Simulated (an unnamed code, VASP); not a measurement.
# BiTeI: VASP beside the unnamed code

Aim: how closely do two programs agree when they are given the same cell, functional and k mesh? The cell comes out of the VASP series on this material, whose earlier steps may have relaxed, scaled or displaced it; both programs get it as it stands.

Main program and level: unnamed code; plane waves, with VASP 6.6.1 beside it; relaxation of cell and atoms at LDA and relaxation of cell and atoms at PBE.

**1. Set-up**

Symmetry: P3m1, No. 156, trigonal system. Conventional cell: a = 4.303 Å, b = 4.303 Å, c = 6.679 Å, α = 90.00°, β = 90.00°, γ = 120.00°. Nearest to Bi lie 3 Te at 3.01 Å and 3 I at 3.24 Å. Nearest to I lie 3 Bi at 3.24 Å. Te has 3 Bi at 3.01 Å nearest. Farther neighbours and most contacts between anions are not listed.

Coordinates:

```cif
data_structure
_symmetry_space_group_name_H-M 'P 1'
_symmetry_Int_Tables_number 1
_cell_length_a 4.3029
_cell_length_b 4.3029
_cell_length_c 6.6791
_cell_angle_alpha 90.000
_cell_angle_beta 90.000
_cell_angle_gamma 120.000
_cell_volume 107.10
loop_
_atom_site_label
_atom_site_type_symbol
_atom_site_fract_x
_atom_site_fract_y
_atom_site_fract_z
_atom_site_occupancy
Bi1 Bi 0.00000 0.00000 0.92105 1
I2 I 0.33333 0.66667 0.23211 1
Te3 Te 0.66667 0.33333 0.66614 1
```

**2. The unnamed code: relaxation of cell and atoms, LDA**

The unnamed code runs on its default PAW (the set named soft_2) files.

The relaxed volume is the usual yardstick between codes: its relative difference is about their pressure difference at one cell divided by the bulk modulus.

Contents of input.yaml:

```yaml
crystal:
  lattice:
    - [4.3028899772, 0.0, 0.0]
    - [-2.1514449886, 3.7264120299, 0.0]
    - [0.0, 0.0, 6.6791074146]
  atoms:
    - { symbol: Bi, position: [0.0, 0.0, 0.921052216] }
    - { symbol: I, position: [0.3333333333, 0.6666666667, 0.2321116387] }
    - { symbol: Te, position: [0.6666666667, 0.3333333333, 0.6661361353] }
hamiltonian:
  xc: lda
  pseudopotentials: { kind: paw }
kpoints:
  mp_grid: { grid: [8, 8, 4] }
scf:
  occupations: { method: gaussian, width: 0.03 }
relax:
  f_tol: 0.01
  max_steps: 60
  cell: { stress_tol: 0.05 }
output:
  forces: true
  stress: true
```

Run with:

```bash
$ dft run input.yaml --threads 4 --pin off --max-ram 9216MiB --backend cpu --events-out ev --progress --plain --runs-dir out
```

Numbers of over 12 decimals in the logs are rounded to 6 here.

Log:

```text
Engine: dft, aarch64-unknown-linux-gnu
Pseudopotentials: kind: paw
Pseudopotential: Bi, paw, valence charge 15, recommended cutoff 420 eV (normal), Bi.paw
Pseudopotential: I, paw, valence charge 17, recommended cutoff 420 eV (normal), I.paw
Pseudopotential: Te, paw, valence charge 16, recommended cutoff 420 eV (normal), Te.paw
Functional definition: SPW92
  exchange = slater_x
  correlation = pw_c
Crystal: 3 atoms, lattice volume = 107.095 Å³
Basis set: ecut = 420 eV, 2069 PW (Γ)
Bands: 29, of which v1, the nominal top of the filled ones, is band 24 counted from 1 (23 counted from 0)
Symmetry: 6 space group operations
Space group: P3m1 (ITA 156), of the structure as read, at distance tolerance 4.7e-5 Å
k-points: 35 of 256 (time reversal used)
Non-local potential: Bi, projectors of the file, l = 0: 2, l = 1: 2, l = 2: 2, l = 3: 2
Non-local potential: I, projectors of the file, l = 0: 2, l = 1: 2, l = 2: 2, l = 3: 2
Non-local potential: Te, projectors of the file, l = 0: 2, l = 1: 2, l = 2: 2, l = 3: 2
PAW form: soft (Blöchl's): semilocal exchange-correlation on the pseudo side does not see the compensation charge
PAW frozen core: Bi, regenerated for the run's functional, and the local potential with it (the file was generated under x = pbe(κ = 0.804, μ = 0.219515), c = pbe(β = 0.066725))
PAW frozen core: I, regenerated for the run's functional, and the local potential with it (the file was generated under x = pbe(κ = 0.804, μ = 0.219515), c = pbe(β = 0.066725))
PAW frozen core: Te, regenerated for the run's functional, and the local potential with it (the file was generated under x = pbe(κ = 0.804, μ = 0.219515), c = pbe(β = 0.066725))
PAW one-centre angular grid: Bi, 590 points (default); XC on 64 Gauss nodes
PAW one-centre angular grid: I, 590 points (default); XC on 64 Gauss nodes
PAW one-centre angular grid: Te, 590 points (default); XC on 64 Gauss nodes
Initial density: superposition of atomic densities (neutral atoms: chi_scale 0, normalization atom), corrected by the library's trained network
Initial wavefunctions: pseudopotential atomic-orbital guess
Functional: x = slater, c = lda
SCF iter   1: F=—  HF=-26269.918254 eV  |F-HF|=—  |Δ(HF+E_count)|=         —  Δρ=4.04e-3  dr2=1.03e-2  ethr=1.77e-3  ⟨swp⟩=8.3  Hψ=5194  notcnv=0
preconditioner: auto → Resta (q_TF=auto, 2.387 Å⁻¹)  ε∞=3.8  [insulator: Δε(μ)=0.997 eV  Ē_g=9.055 eV  σ=0.030 eV  W_gap=1.00  n_scr=22 (ndim 8)  ℏωp=15.2 eV  f_vac=0.034  D(μ)=0.00/eV (n_scr^D=0)  ε∞_Penn≈3.8]
SCF iter   2: F=—  HF=-26269.914411 eV  |F-HF|=—  |Δ(HF+E_count)|=   3.84e-3  Δρ=2.17e-3  dr2=2.34e-3  ethr=2.15e-5  ⟨swp⟩=2.2  Hψ=2033  notcnv=0  defer=32
SCF iter   3: F=—  HF=-26269.914043 eV  |F-HF|=—  |Δ(HF+E_count)|=   3.67e-4  Δρ=3.91e-4  dr2=2.49e-4  ethr=4.87e-6  ⟨swp⟩=2.4  Hψ=1824  notcnv=0  defer=32
SCF iter   4: F=—  HF=-26269.913998 eV  |F-HF|=—  |Δ(HF+E_count)|=   4.59e-5  Δρ=1.27e-4  dr2=2.03e-5  ethr=5.19e-7  ⟨swp⟩=2.4  Hψ=1473  notcnv=0  defer=32
SCF iter   5: F=—  HF=-26269.913992 eV  |F-HF|=—  |Δ(HF+E_count)|=   5.58e-6  Δρ=2.84e-5  dr2=1.16e-6  ethr=4.23e-8  ⟨swp⟩=2.6  Hψ=1676  notcnv=0  defer=32
SCF iter   6: F=—  HF=-26269.913992 eV  |F-HF|=—  |Δ(HF+E_count)|=   6.25e-9  Δρ=9.59e-6  dr2=1.45e-7  ethr=2.41e-9  ⟨swp⟩=2.0  Hψ=1645  notcnv=0  defer=32
SCF iter   7: F=-26269.913992 eV  HF=-26269.913992 eV  |F-HF|=4.35e-9  |Δ(HF+E_count)|=   4.01e-8  Δρ=2.53e-6  dr2=2.11e-8  ethr=2.08e-10  ⟨swp⟩=5.0  Hψ=3640  notcnv=0
SCF 1 converged in 7 iterations: F = -26269.913992 eV  dr2 = 2.11e-8
  greatest PAW one-centre occupation: 1.000 electrons in one spin orbital (limit 2), on the I atom at site 1 (counted from 0), in its partial waves of l = 2
relax step   1: F+E_penalty+E_count = -26269.91399200 eV  Δ(F+E_penalty+E_count) = +0.000e0 eV  max|allowed force component| = 3.969e-2 eV/Å  Δτ_max = 0.0000 Å  P = -0.116 GPa  Ω = 107.095 Å³  (7 SCF iters, dr2 threshold 1.00e-7 eV, accepted)
[...]
relax step   2: F+E_penalty+E_count = -26269.91402841 eV  Δ(F+E_penalty+E_count) = -3.640e-5 eV  max|allowed force component| = 4.425e-2 eV/Å  Δτ_max = 0.0058 Å  P = +0.103 GPa  Ω = 106.816 Å³  energy of the carried Pulay correction = +5.465e-5 eV  (4 SCF iters, dr2 threshold 9.85e-8 eV, rejected (line search))
[...]
relax step   3: F+E_penalty+E_count = -26269.91416791 eV  Δ(F+E_penalty+E_count) = -1.759e-4 eV  max|allowed force component| = 7.588e-4 eV/Å  Δτ_max = 0.0027 Å  P = +0.003 GPa  Ω = 106.926 Å³  energy of the carried Pulay correction = +3.296e-5 eV  (7 SCF iters, accepted)
[...]
relax step   4: F+E_penalty+E_count = -26269.91413043 eV  Δ(F+E_penalty+E_count) = +3.748e-5 eV  max|allowed force component| = 7.563e-4 eV/Å  Δτ_max = 0.0000 Å  P = +0.003 GPa  Ω = 106.926 Å³  stress off target by 6.46e-3 GPa  SCF on the basis re-selected at this cell (its energy is not comparable with the rows above)  (4 SCF iters)
basis re-selected at this cell: Δ(F+E_penalty+E_count) = +3.748e-5 eV, ΔP = +0.000 GPa vs the last step (what re-selecting the basis moved, of the pressure what is left beyond the Pulay correction that the steps carried, after the strain that the cell walked since its last selection, with what the two solves' SCF thresholds leave and, on support functions, any second-order correction that the steps lacked; it is no m [...]
SCF converged after 4 iterations
Free energy (F): -26269.914130 eV
Harris-Foulkes:  -26269.914130 eV  (|F-HF|=1.09e-11)
Internal energy: -26269.914130 eV  (E = F + TS)
E sigma→0 (E₀):  -26269.914130 eV
Fermi energy:    8.272572 eV
--- Per-component energies (eV) ---
  E_band       = -756.800497
  E_kinetic    = 674.606744
  E_local      = -4837.676359  (includes V_loc(G=0)·N_el)
  E_nonlocal   = 174.159414
  E_hartree    = 2350.591169
  E_xc         = -402.836401
  E_vxc        = -379.514269  (∫ρ·V_xc dr)
  E_paw        = -19521.518477  (= ΣΔE_a)
  E_vpaw       = -1089.557908  (= ΣTr[D̂ρ^β])
  E_aug_tail   = -0.000649  (compensation charges beyond the density's cutoff)
  E_ewald      = -4708.694563
  E_core_change = 1.454991  (= ΣΔE_core)
  E_smearing   = -0.000000  (= −TS)
  E_closure    = -0.000000  (closes the sum)
  Σ components = -26269.914130   (vs F -26269.914130, Δ=0.00e0)
--- Forces (eV/Å), atoms counted from 1 ---
  atom   1  Bi     0.00000000     0.00000000    -0.00074056
  atom   2  I      0.00000000     0.00000000    -0.00001466
  atom   3  Te     0.00000000    -0.00000000     0.00075685
  max |Σ_I F_I| component: 1.63e-6 eV/Å
--- Stress (GPa, compression-positive) ---
        0.000584       0.000000      -0.000000
        0.000000       0.000584      -0.000000
       -0.000000      -0.000000       0.006464
  P = ⅓ Tr σ = 0.0025 GPa (0.025 kbar)
--- Relaxed structure (3 steps of the walk, 2 accepted, 1 SCFs on fresh bases) ---
  F+E_penalty+E_count = -26269.91413043 eV   max|allowed force component| = 7.563e-4 eV/Å   (the final SCF, on the basis selected at the relaxed cell)
  cell:  # Å, volume = 106.9264 Å³
    - [4.300564, 0.0, -3.297229776632654e-19]
    - [-2.150282, 3.724398, 1.648614888316339e-19]
    - [-5.118083884452391e-19, 0, 6.675803]
  atoms:
    - { symbol: Bi, position: [0, 0, 0.920846] }
    - { symbol: I, position: [0.333333, 0.666667, 0.231910] }
    - { symbol: Te, position: [0.666667, 0.333333, 0.666545] }
```

Run time: 9.5 s. Hardware: 4 threads of Arm Neoverse V2, shared host; peak memory 0.44 GiB.

**3. VASP: relaxation of cell and atoms, LDA**

The same cell, functional (in two slightly different forms), mesh and smearing now go to VASP, with its own data sets and cutoff.

Lines of VASP's logs that name or quote its potential files are left out.

Contents of INCAR:

```
SYSTEM = BiTeI
PREC = Accurate
ENCUT = 450
EDIFF = 1E-07
NELM = 100
ISMEAR = 0
SIGMA = 0.03
LREAL = .FALSE.
ALGO = Normal
GGA = CA
NBANDS = 20
LORBIT = 11
LWAVE = .FALSE.
LCHARG = .FALSE.
KPAR = 2
IBRION = 2
NSW = 50
ISIF = 3
EDIFFG = -0.002
```

Contents of POSCAR:

```
BiTeI
1.0
    4.3028899772      0.0000000000      0.0000000000
   -2.1514449886      3.7264120299      0.0000000000
    0.0000000000      0.0000000000      6.6791074146
Bi I Te
1 1 1
Direct
    0.0000000000      0.0000000000      0.9210522160
    0.3333333333      0.6666666667      0.2321116387
    0.6666666667      0.3333333333      0.6661361353
```

Contents of KPOINTS:

```
Automatic mesh
0
Gamma
8 8 4
0 0 0
```

PAW data sets: Bi_d, I and Te (LDA family, release 64).

Run with:

```bash
$ mpirun -np 2 vasp_std
```

Log:

```text
[banner, memory and clock lines left out]
running    2 mpi-ranks, on    1 nodes
 distrk:  each k-point on    1 cores,    2 groups
 distr:  one band on    1 cores,    1 groups

 POSCAR found type information on POSCAR BiI Te
 POSCAR found :  3 types and       3 ions
 LDA part: xc-table for (Slater(with rela. corr.)+CA(PZ))
 , standard interpolation
 POSCAR, INCAR and KPOINTS ok, starting setup
 FFT: planning ... GRIDC
 FFT: planning ... GRID_SOFT
 FFT: planning ... GRID
 WAVECAR not read
 entering main loop
       N       E                     dE             d eps       ncg     rms          rms(c)
DAV:   1     0.204931634011E+03    0.20493E+03   -0.11029E+04  1408   0.122E+03
DAV:   2     0.681796668521E+01   -0.19811E+03   -0.19212E+03  1580   0.297E+02
DAV:   3    -0.109667426527E+02   -0.17785E+02   -0.17476E+02  1704   0.971E+01
DAV:   4    -0.115459631092E+02   -0.57922E+00   -0.57841E+00  1800   0.200E+01
DAV:   5    -0.115622497508E+02   -0.16287E-01   -0.16286E-01  1908   0.297E+00    0.563E+00
DAV:   6    -0.113840190739E+02    0.17823E+00   -0.62099E-01  1916   0.441E+00    0.400E+00
DAV:   7    -0.113765476408E+02    0.74714E-02   -0.10583E-01  1640   0.151E+00    0.134E+00
DAV:   8    -0.113755546070E+02    0.99303E-03   -0.92781E-03  1616   0.655E-01    0.353E-01
DAV:   9    -0.113754077237E+02    0.14688E-03   -0.12392E-03  1624   0.217E-01    0.118E-01
DAV:  10    -0.113754124082E+02   -0.46845E-05   -0.14216E-04  1636   0.640E-02    0.284E-02
DAV:  11    -0.113754144274E+02   -0.20192E-05   -0.13069E-05  2140   0.207E-02    0.135E-02
DAV:  12    -0.113754146581E+02   -0.23073E-06   -0.71232E-07  1640   0.488E-03    0.242E-03
DAV:  13    -0.113754146588E+02   -0.66120E-09   -0.60757E-08  1060   0.206E-03
   1 F= -.11375415E+02 E0= -.11375415E+02  d E =-.113754E+02
[...]
2 F= -.11375416E+02 E0= -.11375416E+02  d E =-.121396E-05
[...]
3 F= -.11375416E+02 E0= -.11375416E+02  d E =-.159610E-05
[...]
4 F= -.11375416E+02 E0= -.11375416E+02  d E =-.146311E-05
 curvature:  -0.24 expect dE=-0.849E-07 dE for cont linesearch -0.150E-09
 trial: gam= 0.06344 g(F)=  0.347E-06 g(S)=  0.869E-08 ort = 0.546E-07 (trialstep = 0.896E+00)
 search vector abs. value=  0.382E-06
 bond charge predicted
       N       E                     dE             d eps       ncg     rms          rms(c)
DAV:   1    -0.113754161665E+02   -0.42827E-07   -0.71461E-05  1692   0.446E-02    0.166E-03
DAV:   2    -0.113754163545E+02   -0.18798E-06   -0.23950E-06  1896   0.112E-02    0.105E-03
DAV:   3    -0.113754163452E+02    0.92846E-08   -0.61841E-08   820   0.237E-03
   5 F= -.11375416E+02 E0= -.11375416E+02  d E =-.223328E-06
 trial-energy change:   -0.000000  1 .order   -0.000000   -0.000000   -0.000000
 step:   1.2095(harm=  1.2095)  dis= 0.00007  next Energy=   -11.375416 (dE=-0.217E-06)
 reached required accuracy - stopping structural energy minimisation
```

Parts of OUTCAR (step 3):

```text
ion  position               nearest neighbor table
   1  0.000  0.000  0.921-   3 3.01   3 3.01   3 3.01   2 3.24   2 3.24   2 3.24
   2  0.333  0.667  0.232-   1 3.24   1 3.24   1 3.24
   3  0.667  0.333  0.666-   1 3.01   1 3.01   1 3.01

  LATTYP: Found a hexagonal cell.
 ALAT       =     4.3028899772
 C/A-ratio  =     1.5522375543

 Subroutine GETGRP returns: Found  6 space group operations
 (whereof  6 operations were pure point group operations)

The static configuration has the point symmetry C_3v.

 Found     35 irreducible k-points:

   k-points           NKPTS =     35   k-points in BZ     NKDIM =     35   number of bands    NBANDS=     20

   dimension x,y,z NGX =    30 NGY =   30 NGZ =   48
   dimension x,y,z NGXF=    60 NGYF=   60 NGZF=   96

   ENCUT  =  450.0 eV  33.07 Ry    5.75 a.u.   7.44  7.44 11.55*2*pi/ulx,y,z

   NELECT =      28.0000    total number of electrons

 k-points in reciprocal lattice and weights: Automatic mesh
   0.00000000  0.00000000  0.00000000       0.004
   0.12500000 -0.00000000  0.00000000       0.023
   0.25000000 -0.00000000  0.00000000       0.023
   0.37500000 -0.00000000  0.00000000       0.023
   0.50000000 -0.00000000  0.00000000       0.012
   0.12500000  0.12500000  0.00000000       0.023
   0.25000000  0.12500000  0.00000000       0.047
   0.37500000  0.12500000  0.00000000       0.047
   0.25000000  0.25000000  0.00000000       0.023
[...]
0.25000000  0.25000000  0.50000000       0.023
   0.37500000  0.25000000  0.50000000       0.023

 average (electrostatic) potential at core
       1-106.0563       2 -91.2314       3 -89.7826

 E-fermi :   5.1205

 k-point     1 :       0.0000    0.0000    0.0000
  band No.  band energies     occupation
    ...
     10       3.4426      2.00000
     11       3.4426      2.00000
     12       3.9002      2.00000
     13       3.9002      2.00000
     14       4.0367      2.00000
     15       6.4831      0.00000
     16       6.9454      0.00000
     17       6.9454      0.00000
     18      10.6568      0.00000
     19      11.1763      0.00000
    ...

 k-point     2 :       0.1250   -0.0000    0.0000
  band No.  band energies     occupation
    ...
     10       2.8185      2.00000
     11       3.0398      2.00000
     12       4.0775      2.00000
     13       4.1468      2.00000
     14       4.5719      2.00000
     15       6.5393      0.00000
     16       6.8777      0.00000
     17       7.0541      0.00000
     18      10.3635      0.00000
     19      11.1188      0.00000
    ...

 k-point     3 :       0.2500   -0.0000    0.0000
  band No.  band energies     occupation
    ...
     10       1.9547      2.00000
     11       2.4900      2.00000
     12       3.7872      2.00000
     13       4.1140      2.00000
     14       4.5216      2.00000
     15       6.4907      0.00000
     16       7.2160      0.00000
     17       7.6585      0.00000
     18       9.5498      0.00000
     19      11.2352      0.00000
    ...

  Total        0.0033118      0.0033118      0.0027889     -0.0000000      0.0000000     -0.0000000
  in kB        0.0495340      0.0495340      0.0417126     -0.0000000      0.0000000     -0.0000000
  external PRESSURE =       0.0469269 kB  Pullay stress =       0.0000000 kB

  energy-cutoff  :      450.00
  volume of cell :      107.12
      direct lattice vectors                 reciprocal lattice vectors
     4.303223405  0.000000000  0.000000000     0.232383938  0.134166929 -0.000000000
    -2.151611702  3.726700787  0.000000000     0.000000000  0.268333858 -0.000000000
     0.000000000  0.000000000  6.679610996    -0.000000000 -0.000000000  0.149709317

 POSITION                                       TOTAL-FORCE (eV/Angst)
 -----------------------------------------------------------------------------------
     -2.15161      3.72670      6.15214        -0.000000     -0.000000     -0.000341
     -0.00000      2.48447      1.55051        -0.000000      0.000000      0.000237
      2.15161      1.24223      4.44957         0.000000      0.000000      0.000104
 -----------------------------------------------------------------------------------
    total drift:                               -0.000000     -0.000000      0.000233

  FREE ENERGIE OF THE ION-ELECTRON SYSTEM (eV)
  ---------------------------------------------------
  free  energy   TOTEN  =       -11.3754163452 eV

  energy  without entropy=      -11.3754163452  energy(sigma->0) =      -11.37541635

 reached required accuracy - stopping structural energy minimisation

 total charge
# of ion       s       p       d       tot
------------------------------------------
    1        1.614   1.132   9.950  12.696
    2        1.527   2.738   0.017   4.283
    3        1.410   1.933   0.026   3.369
--------------------------------------------------
tot          4.551   5.803   9.994  20.347

[... 3 further parts left out ...]
```

CONTCAR:

```
BiTeI
   1.00000000000000
     4.3032234047130924    0.0000000000000000    0.0000000000000000
    -2.1516117023565462    3.7267007865966475    0.0000000000000000
     0.0000000000000000    0.0000000000000000    6.6796109961851116
  Bi              I               Te
     1     1     1
Direct
     0.0000000000000000    1.0000000000000000    0.9210321768152944
     0.3333333332999970    0.6666666667000030    0.2321259669136310
     0.6666666667000030    0.3333333332999970    0.6661418462710722
```

The gap is read on the k-mesh alone, so it is an upper bound where the band edges lie off the mesh. The run keeps the 6 symmetry operations of its start, so it cannot find a distortion of lower symmetry.

**4. Differences**

Known differences besides the PAW data sets themselves: the two LDA forms differ slightly; both relaxations stop at a tolerance, which leaves soft axes loose, and VASP keeps its plane-wave basis; the data sets hold 48 valence electrons in the unnamed code (default PAW (the set named soft_2) files) and 28 in VASP; the cutoff is 420 eV in the unnamed code and 450 eV in VASP; the unnamed code makes its cores anew for this functional, VASP keeps those of its LDA data sets; the unnamed code adds a Pulay correction to the stress that steers its cell, VASP none. Total energies have different zeros and are not compared.

The two programs side by side:

```csv
quantity,unnamed code,VASP,difference
volume (Å³),106.93,107.12,-0.18 %
"edge a after relaxation, in the typed setting (Å)",4.301,4.303,-0.06 %
"edge c after relaxation, in the typed setting (Å)",6.676,6.680,-0.06 %
```

The walks stopped with 0.00 GPa left in the unnamed code and 0.00 GPa in VASP; each walk ends within a tolerance, so the volume difference is uncertain by about these residues over the bulk modulus, most in soft cells.

(Continued in part 2 of 2.)

[Lines on the potential files, build, host, timing and source positions are cut from VASP's logs without a mark.]

[Logs are printed without paths, hosts, clocks, repeated set-up lines and the standing remarks that a program may print on its own settings, such as how far it seeks lower states.]

[Hosts, paths, dates, database ids (printed as entryN), source tags and the programs' standing remarks are cut or masked in the printed files.]
